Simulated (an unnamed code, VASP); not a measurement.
# C213N2 (H3 (N-V-N) centre in diamond): VASP beside the unnamed code, part 2 of 2

Aim: how closely do two programs agree when they are given the same cell, functional and k mesh? The cell is taken from a series of runs on this material, whose earlier steps may have relaxed, scaled, displaced or heated it; both programs get it as it stands.

VASP 6.6.1 and the unnamed code.

So far: Starting point; the unnamed code: single point, PBE.

### Step 3. VASP: single point, PBE

Level of this step: PBE, spin-polarised from a ferromagnetic start; plane waves and PAW (C, N) (VASP).

The same cell, functional, mesh and smearing now go to VASP, with its own data sets.

Lines of VASP's logs that name or quote its potential files are left out.

Input file INCAR:

```
SYSTEM = C213N2
PREC = Accurate
ENCUT = 520
EDIFF = 1E-06
NELM = 200
ISMEAR = -1
SIGMA = 0.01
LREAL = Auto
ALGO = Normal
GGA = PE
NBANDS = 581
ISPIN = 2
MAGMOM = 0 0 0 0 0 0 0 0 0 -0 0 0 0 0 0 0 0 0 0 0 0 0 0 0 -0 0 0 0 0 0 0 0 -0 -0 -0 -0 0 0 0 0 0 -0 -0 0 0 0 0 0 0 0 0 0 0 0 0 0 -0 0 -0 0 0 0 0 0 -0 -0 -0 0 0 0 0 0 -0 -0 0 0 0 0 0 0.02 -0 -0 -0 -0 0 0 0 0.01 -0 -0 -0 -0 0 0 0 0 -0 -0 -0 -0 0 0 0 0.01 0 0 -0 0.31 0.31 -0 0 -0 -0 0 0 0.01 0 -0 -0 -0 -0 0 0 0 0 0 -0 -0 -0 0 0 0.01 0 -0 -0 -0 0 0 0 0.02 0 -0 -0 0 0 0 0 0 0 -0 -0 0 0 0 0.03 0 0 -0 -0 0 0 0 0 0 0 -0 -0 0 0 0.03 0 0 0 -0 -0 -0 -0 0.01 0.01 0 0 -0 -0 -0 0 0 0.03 0 0 -0 -0 0 0 0 0 0 0 -0 -0 -0 0 0.03 0 0 0 -0 -0 -0 0 0 0 0 0 0.05 0.05
LORBIT = 11
LWAVE = .FALSE.
LCHARG = .FALSE.
ISIF = 2
NUPDOWN = 2
LASPH = .TRUE.
GGA_COMPAT = .FALSE.
```

Input file POSCAR:

```
C213N2
1.0
   10.7147452650      0.0000000000      0.0000000000
    0.0000000000     10.7147452650      0.0000000000
    0.0000000000      0.0000000000     10.7147452650
C N
213 2
Direct
    0.9998537704      0.0002434048      0.1665989151
    0.9998555864      0.1666609091      0.0001826764
[... 13 atom lines left out ...]
    0.2484777945      0.2488208867      0.5839804974
[... 15 atom lines left out ...]
    0.2484785848      0.5840431722      0.2487576973
[... 2 atom lines left out ...]
    0.1677661669      0.3341617565      0.3341015293
    0.1665186040      0.4999988922      0.4999354815
[... 2 atom lines left out ...]
    0.2515817661      0.4185839603      0.4185232281
    0.2515792882      0.5814139369      0.5813518627
[... 2 atom lines left out ...]
    0.1657139677      0.3326600095      0.6672768867
[... 3 atom lines left out ...]
    0.2484789625      0.4159549048      0.7511145727
[... 11 atom lines left out ...]
    0.1657173341      0.6673394592      0.3325951515
[... 3 atom lines left out ...]
    0.2484829766      0.7511741558      0.4158903683
[... 3 atom lines left out ...]
    0.1677670439      0.6658353502      0.6657743239
[... 12 atom lines left out ...]
    0.5836925616      0.2516569696      0.2515912776
[... 3 atom lines left out ...]
    0.4999678837      0.1673322895      0.5004633293
[... 1 atom line left out ...]
    0.4172355052      0.2524345379      0.4192984954
[... 1 atom line left out ...]
    0.5820078110      0.2513954686      0.5831369370
[... 5 atom lines left out ...]
    0.4161187905      0.2485716658      0.7513629160
[... 5 atom lines left out ...]
    0.4999715749      0.5005265300      0.1672679562
    0.4172350045      0.4193645241      0.2523709619
[... 2 atom lines left out ...]
    0.5820085469      0.5832027286      0.2513328371
    0.3330507811      0.3337914544      0.5043726839
    0.3330491552      0.5044365762      0.3337262606
    0.5000710902      0.3388264189      0.3387634547
    0.5927470482      0.4165347288      0.4164728768
    0.5927488337      0.5834620125      0.5833986222
[... 1 atom line left out ...]
    0.3330500666      0.4955676619      0.6661455233
    0.4960038298      0.3331658205      0.6667695895
    0.4999716782      0.4994728016      0.8326035604
[... 1 atom line left out ...]
    0.4172342979      0.5806347210      0.7475007281
    0.5820060041      0.4167987030      0.7485382956
[... 5 atom lines left out ...]
    0.4161181557      0.7514229316      0.2485123108
[... 3 atom lines left out ...]
    0.3330476452      0.6662117196      0.4955057646
[... 1 atom line left out ...]
    0.4960038430      0.6668368684      0.3331004925
    0.4999696288      0.8326678798      0.4994118327
    0.4172357589      0.7475626036      0.5805697174
[... 1 atom line left out ...]
    0.5820093816      0.7486031120      0.4167347257
[... 3 atom lines left out ...]
    0.5000744969      0.6611716323      0.6611098873
[... 3 atom lines left out ...]
    0.5836908085      0.7483410657      0.7482770735
[... 33 atom lines left out ...]
    0.6672474286      0.3349240955      0.5007589656
    0.6672425395      0.5008232075      0.3348630939
[... 2 atom lines left out ...]
    0.7516914979      0.4161080974      0.5838310833
    0.7516916026      0.5838949990      0.4160429068
[... 3 atom lines left out ...]
    0.6672448000      0.4991806491      0.6650073762
[... 14 atom lines left out ...]
    0.6672432987      0.6650719748      0.4991150708
[... 15 atom lines left out ...]
    0.4091807608      0.4091099822      0.5908263019
    0.4091926775      0.5908770966      0.4090510236
```

Input file KPOINTS:

```
Automatic mesh
0
Gamma
1 1 1
0 0 0
```

Potentials, in the order of the species: C and N (PBE family, release 64).

Run with:

```sh
$ export OMP_NUM_THREADS=3
$ mpirun -np 1 vasp_gam
```

The log of the run:

```text
[banner, memory and clock lines left out]
running    1 mpi-ranks, on    1 nodes
[...]
Offloading initialized ...    1 GPUs detected
[...]
LDA part: xc-table for (Slater+PW92), standard interpolation
 POSCAR, INCAR and KPOINTS ok, starting setup
[...]
entering main loop
       N       E                     dE             d eps       ncg     rms          rms(c)
DAV:   1     0.615508159484E+04    0.61551E+04   -0.52504E+05  2332   0.155E+03
DAV:   2    -0.141807667404E+04   -0.75732E+04   -0.70901E+04  3046   0.354E+02
DAV:   3    -0.199878877421E+04   -0.58071E+03   -0.57424E+03  2920   0.936E+01
DAV:   4    -0.201287329716E+04   -0.14085E+02   -0.14013E+02  2920   0.157E+01
[...]
DAV:  14    -0.194591378417E+04   -0.82121E-04   -0.58764E-05  2792   0.128E-02    0.133E-02
DAV:  15    -0.194591379041E+04   -0.62371E-05   -0.10275E-05  2808   0.517E-03    0.520E-03
DAV:  16    -0.194591378986E+04    0.55424E-06   -0.11374E-06  1952   0.165E-03
   1 F= -.19459138E+04 E0= -.19459138E+04  d E =-.141986E-11  mag=     2.0000
```

From OUTCAR (step 3):

```text
 magnetization (x)
# of ion       s       p       d       tot
------------------------------------------
    1       -0.000   0.000   0.000   0.000
    2       -0.000   0.000   0.000   0.000
    3       -0.000   0.000   0.000   0.000
    4        0.000   0.000   0.000   0.000
    5        0.000   0.000   0.000   0.000
    6        0.000   0.000   0.000   0.000
[...]
213        0.000   0.001   0.000   0.001
  214        0.008   0.058   0.000   0.066
  215        0.008   0.058   0.000   0.066
--------------------------------------------------
tot          0.154   1.135   0.000   1.288
```

The run ends at a pressure of 0.60 GPa, with forces up to 2.6 eV/Å.

### Step 4. Side by side

Known differences besides the potentials themselves: VASP starts from the moments at which the unnamed code ended; the cutoff is 420 eV in the unnamed code and 520 eV in VASP (PREC = Accurate, projectors in real space); site moments are counted in spheres of each program's own size. Total energies have different zeros and are not compared.

Both answers:

```
                             quantity  unnamed  VASP  difference
total moment, fixed by the input (μB)    2.00  2.00        0.00
                  moment on C109 (μB)    0.31  0.41       -0.10
                  moment on C108 (μB)    0.31  0.41       -0.10
                  moment on N214 (μB)    0.05  0.07       -0.01
                  moment on N215 (μB)    0.05  0.07       -0.01
```

Forces on 10 of the 215 atoms, those with the largest forces and the largest differences (eV/Å; atoms numbered as in POSCAR):

```
atom         unnamed x, y, z            VASP x, y, z
 C80  -0.321, -0.079, -0.079  -0.338, -0.071, -0.067
C106   0.061, -0.214, -0.021   0.059, -0.239, -0.022
C107   0.693, -0.295, -0.295   0.692, -0.293, -0.295
C108  -0.928, -1.693, -1.693  -0.945, -1.685, -1.684
C109    -0.928, 1.693, 1.693    -0.946, 1.686, 1.686
C136     0.693, 0.295, 0.295     0.692, 0.294, 0.292
C183  -0.056, -0.247, -0.031  -0.045, -0.259, -0.013
C198  -0.056, -0.031, -0.247  -0.044, -0.014, -0.258
N214    0.470, 0.066, -0.066    0.476, 0.069, -0.069
N215    0.470, -0.066, 0.066    0.473, -0.065, 0.069
```

The forces differ by 4.9 meV/Å r.m.s., which is 3.1 % of the r.m.s. force of 0.157 eV/Å (both taken over all components).

### Step 5. Outcome

- r.m.s. force difference (single point, PBE): 4.9 meV/Å

The r.m.s. force difference is 4.9 meV/Å (single point, PBE), within the 12 meV/Å picked in this series as the mark of a large difference. How closely two codes agree says nothing of how well the functional describes the real material.

[Lines on the potential files, build, host, timing and source positions are cut from VASP's logs without a mark.]

[Logs are printed without paths, hosts, clocks, repeated set-up lines and the standing remarks that a program may print on its own settings, such as how far it seeks lower states.]

[Hosts, paths, dates, database ids (printed as entryN), source tags and the programs' standing remarks are cut or masked in the printed files.]

[VASP runs that did not converge can be left out without a line of their own.]
